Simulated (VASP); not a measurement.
# Band gap of CsSnBr3: cutoff, mesh and cell

Aim: test what besides the functional moves the gap of CsSnBr3. The starting structure is a cell with measured lattice constants from the literature and the atomic positions of a computed structure of the Materials Project. Cell and atoms stay as given unless a step says otherwise.

Program: VASP 6.6.1. Level of theory: Kohn-Sham DFT with plane waves and PAW; LDA. Results are calculated unless marked as measured.

## (1) The starting structure

It takes space group Pm-3m (No. 221, cubic). Conventional cell: a = 5.796 Å, b = 5.796 Å, c = 5.796 Å, α = 90.00°, β = 90.00°, γ = 90.00°. Cs has 12 Br at 4.10 Å nearest. Nearest to Sn lie 6 Br at 2.90 Å. Br has 2 Sn at 2.90 Å and 4 Cs at 4.10 Å nearest. Farther neighbours and most contacts between anions are not listed.

## (2) Reference bands

File INCAR:

```
SYSTEM = CsSnBr3
PREC = Accurate
ENCUT = 350
EDIFF = 1E-06
NELM = 100
ISMEAR = 0
SIGMA = 0.03
LREAL = .FALSE.
ALGO = Normal
GGA = CA
NBANDS = 37
LORBIT = 11
LWAVE = .FALSE.
LCHARG = .FALSE.
KPAR = 4
```

File POSCAR:

```
CsSnBr3
1.0
    5.7956000000      0.0000000000      0.0000000000
    0.0000000000      5.7956000000      0.0000000000
    0.0000000000      0.0000000000      5.7956000000
Cs Sn Br
1 1 3
Direct
    0.0000000000      0.0000000000      0.0000000000
    0.5000000000      0.5000000000      0.5000000000
    0.0000000000      0.5000000000      0.5000000000
    0.5000000000      0.5000000000      0.0000000000
    0.5000000000      0.0000000000      0.5000000000
```

File KPOINTS:

```
Automatic mesh
0
Gamma
4 4 4
0 0 0
```

File KPOINTS_OPT:

```
Line mode
8
Line-mode
Reciprocal
  0.00000000   0.00000000   0.00000000 GAMMA
  0.00000000   0.50000000   0.00000000 X

  0.00000000   0.50000000   0.00000000 X
  0.50000000   0.50000000   0.00000000 M

  0.50000000   0.50000000   0.00000000 M
  0.00000000   0.00000000   0.00000000 GAMMA

  0.00000000   0.00000000   0.00000000 GAMMA
  0.50000000   0.50000000   0.50000000 R

  0.50000000   0.50000000   0.50000000 R
  0.00000000   0.50000000   0.00000000 X

  0.50000000   0.50000000   0.00000000 M
  0.50000000   0.50000000   0.50000000 R
```

PAW data sets: Cs_sv, Sn_d and Br (LDA family, release 64).

The run is started by

```
mpirun -np 4 vasp_std
```

The program printed:

```text
[banner, memory and clock lines left out]
running    4 mpi-ranks, on    1 nodes
 distrk:  each k-point on    1 cores,    4 groups
 distr:  one band on    1 cores,    1 groups

 POSCAR found type information on POSCAR CsSnBr
 POSCAR found :  3 types and       5 ions
 LDA part: xc-table for (Slater(with rela. corr.)+CA(PZ))
 , standard interpolation
 POSCAR, INCAR and KPOINTS ok, starting setup
 FFT: planning ... GRIDC
 FFT: planning ... GRID_SOFT
 FFT: planning ... GRID
 WAVECAR not read
 entering main loop
       N       E                     dE             d eps       ncg     rms          rms(c)
DAV:   1     0.310694521251E+03    0.31069E+03   -0.15089E+04   740   0.868E+02
DAV:   2     0.268092888593E+02   -0.28389E+03   -0.26386E+03   812   0.226E+02
DAV:   3    -0.166236174004E+02   -0.43433E+02   -0.42769E+02   880   0.998E+01
DAV:   4    -0.182009800316E+02   -0.15774E+01   -0.15712E+01   888   0.226E+01
DAV:   5    -0.182326636841E+02   -0.31684E-01   -0.31665E-01   890   0.318E+00    0.508E+00
DAV:   6    -0.178068918878E+02    0.42577E+00   -0.48085E-01  1052   0.351E+00    0.288E+00
DAV:   7    -0.177570113966E+02    0.49880E-01   -0.22523E-01   985   0.182E+00    0.104E+00
DAV:   8    -0.177545266004E+02    0.24848E-02   -0.33362E-02   925   0.997E-01    0.156E-01
DAV:   9    -0.177538379212E+02    0.68868E-03   -0.26841E-03  1057   0.325E-01    0.760E-02
DAV:  10    -0.177538620640E+02   -0.24143E-04   -0.32454E-04   848   0.681E-02    0.344E-02
DAV:  11    -0.177538483215E+02    0.13742E-04   -0.83826E-05  1057   0.506E-02    0.896E-03
DAV:  12    -0.177538479642E+02    0.35734E-06   -0.11493E-05   927   0.159E-02    0.716E-03
DAV:  13    -0.177538479458E+02    0.18368E-07   -0.37328E-07   480   0.395E-03
   1 F= -.17753848E+02 E0= -.17753848E+02  d E =-.289331E-12
 Start KPOINTS_OPT (optional k-point list driver)
k-point batch [1-10\48]
       N       E                     dE             ncg
DAV:   1    -0.683695276400E+03   -0.40642E+04      740
DAV:   2    -0.352633360147E+04   -0.28426E+04      836
DAV:   3    -0.393408826515E+04   -0.40775E+03      932
DAV:   4    -0.394828678315E+04   -0.14199E+02      883
DAV:   5    -0.394857822472E+04   -0.29144E+00      884
DAV:   6    -0.394858817554E+04   -0.99508E-02      926
DAV:   7    -0.394858871426E+04   -0.53872E-03     1025
DAV:   8    -0.394858872234E+04   -0.80805E-05      897
DAV:   9    -0.394858872246E+04   -0.12182E-06      585
[...]
k-point batch [41-48\48]
       N       E                     dE             ncg
DAV:   1     0.609954811543E+03   -0.79010E+04      592
DAV:   2    -0.165539751688E+04   -0.22654E+04      661
DAV:   3    -0.200482704264E+04   -0.34943E+03      709
DAV:   4    -0.201769229534E+04   -0.12865E+02      728
DAV:   5    -0.201795725240E+04   -0.26496E+00      685
DAV:   6    -0.201796643510E+04   -0.91827E-02      743
DAV:   7    -0.201796688176E+04   -0.44666E-03      807
DAV:   8    -0.201796689026E+04   -0.85037E-05      751
DAV:   9    -0.201796689042E+04   -0.15969E-06      487
```

Elapsed: 60 s, on 4 MPI ranks of AMD EPYC 7R43, shared host; peak memory 0.75 GiB; 3.8 min of CPU time.

The logs omit lines about the potential files and the build; timing stands in the text.

Parts of OUTCAR (step 2):

```text
ion  position               nearest neighbor table
   1  0.000  0.000  0.000-
   2  0.500  0.500  0.500-   3 2.90   4 2.90   5 2.90   4 2.90   5 2.90   3 2.90
   3  0.000  0.500  0.500-   2 2.90   2 2.90
   4  0.500  0.500  0.000-   2 2.90   2 2.90
   5  0.500  0.000  0.500-   2 2.90   2 2.90

  LATTYP: Found a simple cubic cell.
 ALAT       =     5.7956000000

 Subroutine GETGRP returns: Found 48 space group operations
 (whereof 48 operations were pure point group operations)

The static configuration has the point symmetry O_h .

 Found     10 irreducible k-points:

   k-points           NKPTS =     10   k-points in BZ     NKDIM =     10   number of bands    NBANDS=     37

   dimension x,y,z NGX =    36 NGY =   36 NGZ =   36
   dimension x,y,z NGXF=    72 NGYF=   72 NGZF=   72

   ENCUT  =  350.0 eV  25.72 Ry    5.07 a.u.   8.84  8.84  8.84*2*pi/ulx,y,z

   NELECT =      44.0000    total number of electrons

 k-points in reciprocal lattice and weights: Automatic mesh
   0.00000000  0.00000000  0.00000000       0.016
   0.25000000  0.00000000  0.00000000       0.094
   0.50000000  0.00000000  0.00000000       0.047
   0.25000000  0.25000000  0.00000000       0.188
   0.50000000  0.25000000  0.00000000       0.188
   0.50000000  0.50000000  0.00000000       0.047
   0.25000000  0.25000000  0.25000000       0.125
   0.50000000  0.25000000  0.25000000       0.188
   0.50000000  0.50000000  0.25000000       0.094
   0.50000000  0.50000000  0.50000000       0.016

 average (electrostatic) potential at core
       1 -48.5585       2-105.2737       3 -69.9281       4 -69.9281       5 -69.9281

 E-fermi :   2.3851

 k-point     1 :       0.0000    0.0000    0.0000
  band No.  band energies     occupation
    ...
     18      -0.8573      2.00000
     19      -0.8573      2.00000
     20      -0.7123      2.00000
     21      -0.7123      2.00000
     22      -0.7123      2.00000
     23       4.0659      0.00000
     24       5.1611      0.00000
     25       5.1611      0.00000
     26       5.8784      0.00000
     27       5.8784      0.00000
    ...

 k-point     2 :       0.2500    0.0000    0.0000
  band No.  band energies     occupation
    ...
     18      -0.9446      2.00000
     19      -0.9393      2.00000
     20      -0.7867      2.00000
     21      -0.7867      2.00000
     22      -0.6159      2.00000
     23       4.6902      0.00000
     24       5.3499      0.00000
     25       5.5747      0.00000
     26       5.6492      0.00000
     27       6.1097      0.00000
    ...

 k-point     3 :       0.5000    0.0000    0.0000
  band No.  band energies     occupation
    ...
     18      -1.0455      2.00000
     19      -1.0166      2.00000
     20      -0.8464      2.00000
     21      -0.8464      2.00000
     22       0.1925      2.00000
     23       3.5814      0.00000
     24       5.5887      0.00000
     25       6.1942      0.00000
     26       6.2840      0.00000
     27       6.4906      0.00000
    ...

  Total       -1.6619530     -1.6619530     -1.6619530      0.0000000      0.0000000     -0.0000000
  in kB      -13.6783627    -13.6783627    -13.6783627      0.0000000      0.0000000     -0.0000000
  external PRESSURE =     -13.6783627 kB  Pullay stress =       0.0000000 kB

  energy-cutoff  :      350.00
  volume of cell :      194.67
      direct lattice vectors                 reciprocal lattice vectors
     5.795600000  0.000000000  0.000000000     0.172544689  0.000000000  0.000000000
     0.000000000  5.795600000  0.000000000     0.000000000  0.172544689  0.000000000
     0.000000000  0.000000000  5.795600000     0.000000000  0.000000000  0.172544689

 POSITION                                       TOTAL-FORCE (eV/Angst)
 -----------------------------------------------------------------------------------
      0.00000      0.00000      0.00000         0.000000      0.000000      0.000000
      2.89780      2.89780      2.89780         0.000000      0.000000      0.000000
      0.00000      2.89780      2.89780         0.000000      0.000000      0.000000
      2.89780      2.89780      0.00000         0.000000      0.000000      0.000000
      2.89780      0.00000      2.89780         0.000000      0.000000      0.000000
 -----------------------------------------------------------------------------------
    total drift:                                0.000000      0.000000      0.000000

  FREE ENERGIE OF THE ION-ELECTRON SYSTEM (eV)
  ---------------------------------------------------
  free  energy   TOTEN  =       -17.7538479458 eV

  energy  without entropy=      -17.7538479458  energy(sigma->0) =      -17.75384795

 total charge
# of ion       s       p       d       tot
------------------------------------------
    1        1.835   4.685   0.014   6.534
    2        1.444   0.595  10.001  12.039
    3        1.615   3.222   0.010   4.848
    4        1.615   3.222   0.010   4.848
    5        1.615   3.222   0.010   4.848
--------------------------------------------------
tot          8.124  14.947  10.046  33.117

[... 3 further parts left out ...]
```

Spin-orbit coupling is off here; with elements this heavy it can split and shift levels by tenths of an eV.

The reference gap is 0.288 eV.

## (3) Bands with cell and atoms relaxed by LDA

Against step 2 the input has another starting structure. The cell comes from a relaxation at this level, not shown (182.92 Å³).

INCAR is that of step 2.

Changes to POSCAR since step 2:

```diff
@@ -2,5 +2,5 @@
 1.0
-    5.7956000000      0.0000000000      0.0000000000
-    0.0000000000      5.7956000000      0.0000000000
-    0.0000000000      0.0000000000      5.7956000000
+    5.6765854599      0.0000000000      0.0000000000
+    0.0000000000      5.6765854599      0.0000000000
+    0.0000000000      0.0000000000      5.6765854599
 Cs Sn Br
```

KPOINTS is that of step 2.

KPOINTS_OPT is that of step 2.

The run is started by

```
mpirun -np 4 vasp_std
```

The program printed:

```text
[... set-up lines as in an earlier step ...]
 entering main loop
       N       E                     dE             d eps       ncg     rms          rms(c)
DAV:   1     0.318929168866E+03    0.31893E+03   -0.15278E+04   750   0.879E+02
DAV:   2     0.267896897755E+02   -0.29214E+03   -0.26999E+03   833   0.234E+02
DAV:   3    -0.166284372069E+02   -0.43418E+02   -0.42745E+02   895   0.992E+01
DAV:   4    -0.181670225109E+02   -0.15386E+01   -0.15320E+01   912   0.222E+01
[...]
DAV:  10    -0.177992204930E+02   -0.28892E-05   -0.21060E-04   863   0.605E-02    0.292E-02
DAV:  11    -0.177992130968E+02    0.73962E-05   -0.85460E-05  1094   0.536E-02    0.148E-02
DAV:  12    -0.177992122927E+02    0.80404E-06   -0.87320E-06   853   0.117E-02
   1 F= -.17799212E+02 E0= -.17798850E+02  d E =-.724519E-03
 Start KPOINTS_OPT (optional k-point list driver)
k-point batch [1-10\48]
       N       E                     dE             ncg
DAV:   1    -0.434409975390E+03   -0.43772E+04      740
DAV:   2    -0.334270897308E+04   -0.29083E+04      852
DAV:   3    -0.376180266889E+04   -0.41909E+03      906
DAV:   4    -0.377612555775E+04   -0.14323E+02      907
DAV:   5    -0.377641199569E+04   -0.28644E+00      889
DAV:   6    -0.377642122777E+04   -0.92321E-02      950
DAV:   7    -0.377642164735E+04   -0.41958E-03      996
DAV:   8    -0.377642165536E+04   -0.80068E-05      939
DAV:   9    -0.377642165547E+04   -0.11853E-06      622
[...]
k-point batch [41-48\48]
       N       E                     dE             ncg
DAV:   1     0.964285872191E+03   -0.75667E+04      600
DAV:   2    -0.135738721243E+04   -0.23217E+04      672
DAV:   3    -0.171251342943E+04   -0.35513E+03      724
DAV:   4    -0.172586859750E+04   -0.13355E+02      696
DAV:   5    -0.172614041065E+04   -0.27181E+00      703
DAV:   6    -0.172614949527E+04   -0.90846E-02      750
DAV:   7    -0.172614989888E+04   -0.40361E-03      792
DAV:   8    -0.172614990716E+04   -0.82775E-05      734
DAV:   9    -0.172614990738E+04   -0.22525E-06      479
```

The job ended after 59 s (4 MPI ranks; peak memory 0.69 GiB; 3.8 min of CPU time).

OUTCAR, selected parts (step 3):

```text
  Total       -0.0964640     -0.0964640     -0.0964640      0.0000000      0.0000000      0.0000000
  in kB       -0.8449172     -0.8449172     -0.8449172      0.0000000      0.0000000      0.0000000
  external PRESSURE =      -0.8449172 kB  Pullay stress =       0.0000000 kB

 POSITION                                       TOTAL-FORCE (eV/Angst)
 -----------------------------------------------------------------------------------
      0.00000      0.00000      0.00000         0.000000      0.000000      0.000000
      2.83829      2.83829      2.83829         0.000000      0.000000      0.000000
      0.00000      2.83829      2.83829         0.000000      0.000000      0.000000
      2.83829      2.83829      0.00000         0.000000      0.000000      0.000000
      2.83829      0.00000      2.83829         0.000000      0.000000      0.000000
 -----------------------------------------------------------------------------------
    total drift:                                0.000000      0.000000      0.000000

  FREE ENERGIE OF THE ION-ELECTRON SYSTEM (eV)
  ---------------------------------------------------
  free  energy   TOTEN  =       -17.7992122927 eV

  energy  without entropy=      -17.7984877735  energy(sigma->0) =      -17.79885003

[... 1 part as in an earlier step ...]

[... 2 further parts left out ...]
[key lines of the parts left out:]
E-fermi :   3.0373
```

With cell and atoms relaxed by LDA there is no gap to read, since by its occupations the run counts as a metal (its levels may still leave one).

## (4) Bands with no band path

Against step 2 the input has no band path (also changed: NBANDS).

Changes to INCAR since step 3:

```diff
@@ -10,3 +10,3 @@
 GGA = CA
-NBANDS = 37
+NBANDS = 28
 LORBIT = 11
```

Changes to POSCAR since step 3:

```diff
@@ -2,5 +2,5 @@
 1.0
-    5.6765854599      0.0000000000      0.0000000000
-    0.0000000000      5.6765854599      0.0000000000
-    0.0000000000      0.0000000000      5.6765854599
+    5.7956000000      0.0000000000      0.0000000000
+    0.0000000000      5.7956000000      0.0000000000
+    0.0000000000      0.0000000000      5.7956000000
 Cs Sn Br
```

KPOINTS is that of step 3.

The run is started by

```
mpirun -np 4 vasp_std
```

The program printed:

```text
[... set-up lines as in an earlier step ...]
 entering main loop
       N       E                     dE             d eps       ncg     rms          rms(c)
DAV:   1     0.326657669591E+03    0.32666E+03   -0.15712E+04   560   0.115E+03
DAV:   2     0.217318840004E+02   -0.30493E+03   -0.29512E+03   700   0.276E+02
DAV:   3    -0.167089765788E+02   -0.38441E+02   -0.38202E+02   640   0.116E+02
DAV:   4    -0.182013888800E+02   -0.14924E+01   -0.14862E+01   724   0.277E+01
[...]
DAV:  11    -0.177538478982E+02    0.10550E-04   -0.75102E-05   816   0.573E-02    0.796E-03
DAV:  12    -0.177538479247E+02   -0.26492E-07   -0.10711E-05   696   0.199E-02    0.780E-03
DAV:  13    -0.177538478774E+02    0.47366E-07   -0.25551E-07   404   0.341E-03
   1 F= -.17753848E+02 E0= -.17753848E+02  d E =-.214203E-11
```

Wall time 16 s (4 MPI ranks); peak memory 0.59 GiB.

Parts of OUTCAR (step 4):

```text
  Total       -1.6630652     -1.6630652     -1.6630652      0.0000000      0.0000000     -0.0000000
  in kB      -13.6875161    -13.6875161    -13.6875161      0.0000000      0.0000000     -0.0000000
  external PRESSURE =     -13.6875161 kB  Pullay stress =       0.0000000 kB

  FREE ENERGIE OF THE ION-ELECTRON SYSTEM (eV)
  ---------------------------------------------------
  free  energy   TOTEN  =       -17.7538478774 eV

  energy  without entropy=      -17.7538478774  energy(sigma->0) =      -17.75384788

[... 2 parts as in an earlier step ...]

[... 2 further parts left out ...]
[key lines of the parts left out:]
E-fermi :   2.3664
```

With no band path the gap is 0.288 eV, +0.000 eV from the reference, read on the mesh alone.

## (5) Bands with a cutoff of 500 eV

Against step 2 the input has ENCUT = 500.

Changes to INCAR since step 4:

```diff
@@ -2,3 +2,3 @@
 PREC = Accurate
-ENCUT = 350
+ENCUT = 500
 EDIFF = 1E-06
@@ -10,3 +10,3 @@
 GGA = CA
-NBANDS = 28
+NBANDS = 37
 LORBIT = 11
```

POSCAR is that of step 4.

KPOINTS is that of step 4.

KPOINTS_OPT is that of step 3.

The run is started by

```
mpirun -np 4 vasp_std
```

The program printed:

```text
[... set-up lines as in an earlier step ...]
 entering main loop
       N       E                     dE             d eps       ncg     rms          rms(c)
DAV:   1     0.366491636363E+03    0.36649E+03   -0.18182E+04   758   0.111E+03
DAV:   2     0.394497947203E+02   -0.32704E+03   -0.30032E+03   812   0.281E+02
DAV:   3    -0.159210877814E+02   -0.55371E+02   -0.53874E+02   930   0.113E+02
DAV:   4    -0.181890400054E+02   -0.22680E+01   -0.22583E+01   880   0.262E+01
[...]
DAV:  11    -0.177557067861E+02    0.16299E-04   -0.93825E-05  1063   0.557E-02    0.106E-02
DAV:  12    -0.177557064597E+02    0.32634E-06   -0.11606E-05   898   0.142E-02    0.789E-03
DAV:  13    -0.177557063709E+02    0.88863E-07   -0.43244E-07   470   0.466E-03
   1 F= -.17755706E+02 E0= -.17755706E+02  d E =-.898605E-11
 Start KPOINTS_OPT (optional k-point list driver)
k-point batch [1-10\48]
       N       E                     dE             ncg
DAV:   1    -0.159587422365E+03   -0.44677E+04      753
DAV:   2    -0.341189727697E+04   -0.32523E+04      828
DAV:   3    -0.392895895907E+04   -0.51706E+03      945
DAV:   4    -0.394904588190E+04   -0.20087E+02      846
DAV:   5    -0.394945404487E+04   -0.40816E+00      910
DAV:   6    -0.394946833652E+04   -0.14292E-01      886
DAV:   7    -0.394946912726E+04   -0.79074E-03     1073
DAV:   8    -0.394946913467E+04   -0.74046E-05      892
DAV:   9    -0.394946913486E+04   -0.19485E-06      651
[...]
k-point batch [41-48\48]
       N       E                     dE             ncg
DAV:   1     0.119919292227E+04   -0.86284E+04      597
DAV:   2    -0.137490373554E+04   -0.25741E+04      648
DAV:   3    -0.180299301183E+04   -0.42809E+03      688
DAV:   4    -0.182237742684E+04   -0.19384E+02      715
DAV:   5    -0.182277666860E+04   -0.39924E+00      687
DAV:   6    -0.182279027836E+04   -0.13610E-01      769
DAV:   7    -0.182279088702E+04   -0.60866E-03      802
DAV:   8    -0.182279089582E+04   -0.87988E-05      769
DAV:   9    -0.182279089599E+04   -0.16702E-06      506
```

Run time: 98 s. Hardware: 4 MPI ranks; peak memory 0.97 GiB; 6.2 min of CPU time.

(Continued in part 2 of 2.)

[Lines on the potential files, build, host, timing and source positions are cut from VASP's logs without a mark.]

[Logs are printed without paths, hosts, clocks, repeated set-up lines and the standing remarks that a program may print on its own settings, such as how far it seeks lower states.]

[Hosts, paths, dates, database ids (printed as entryN), source tags and the programs' standing remarks are cut or masked in the printed files.]
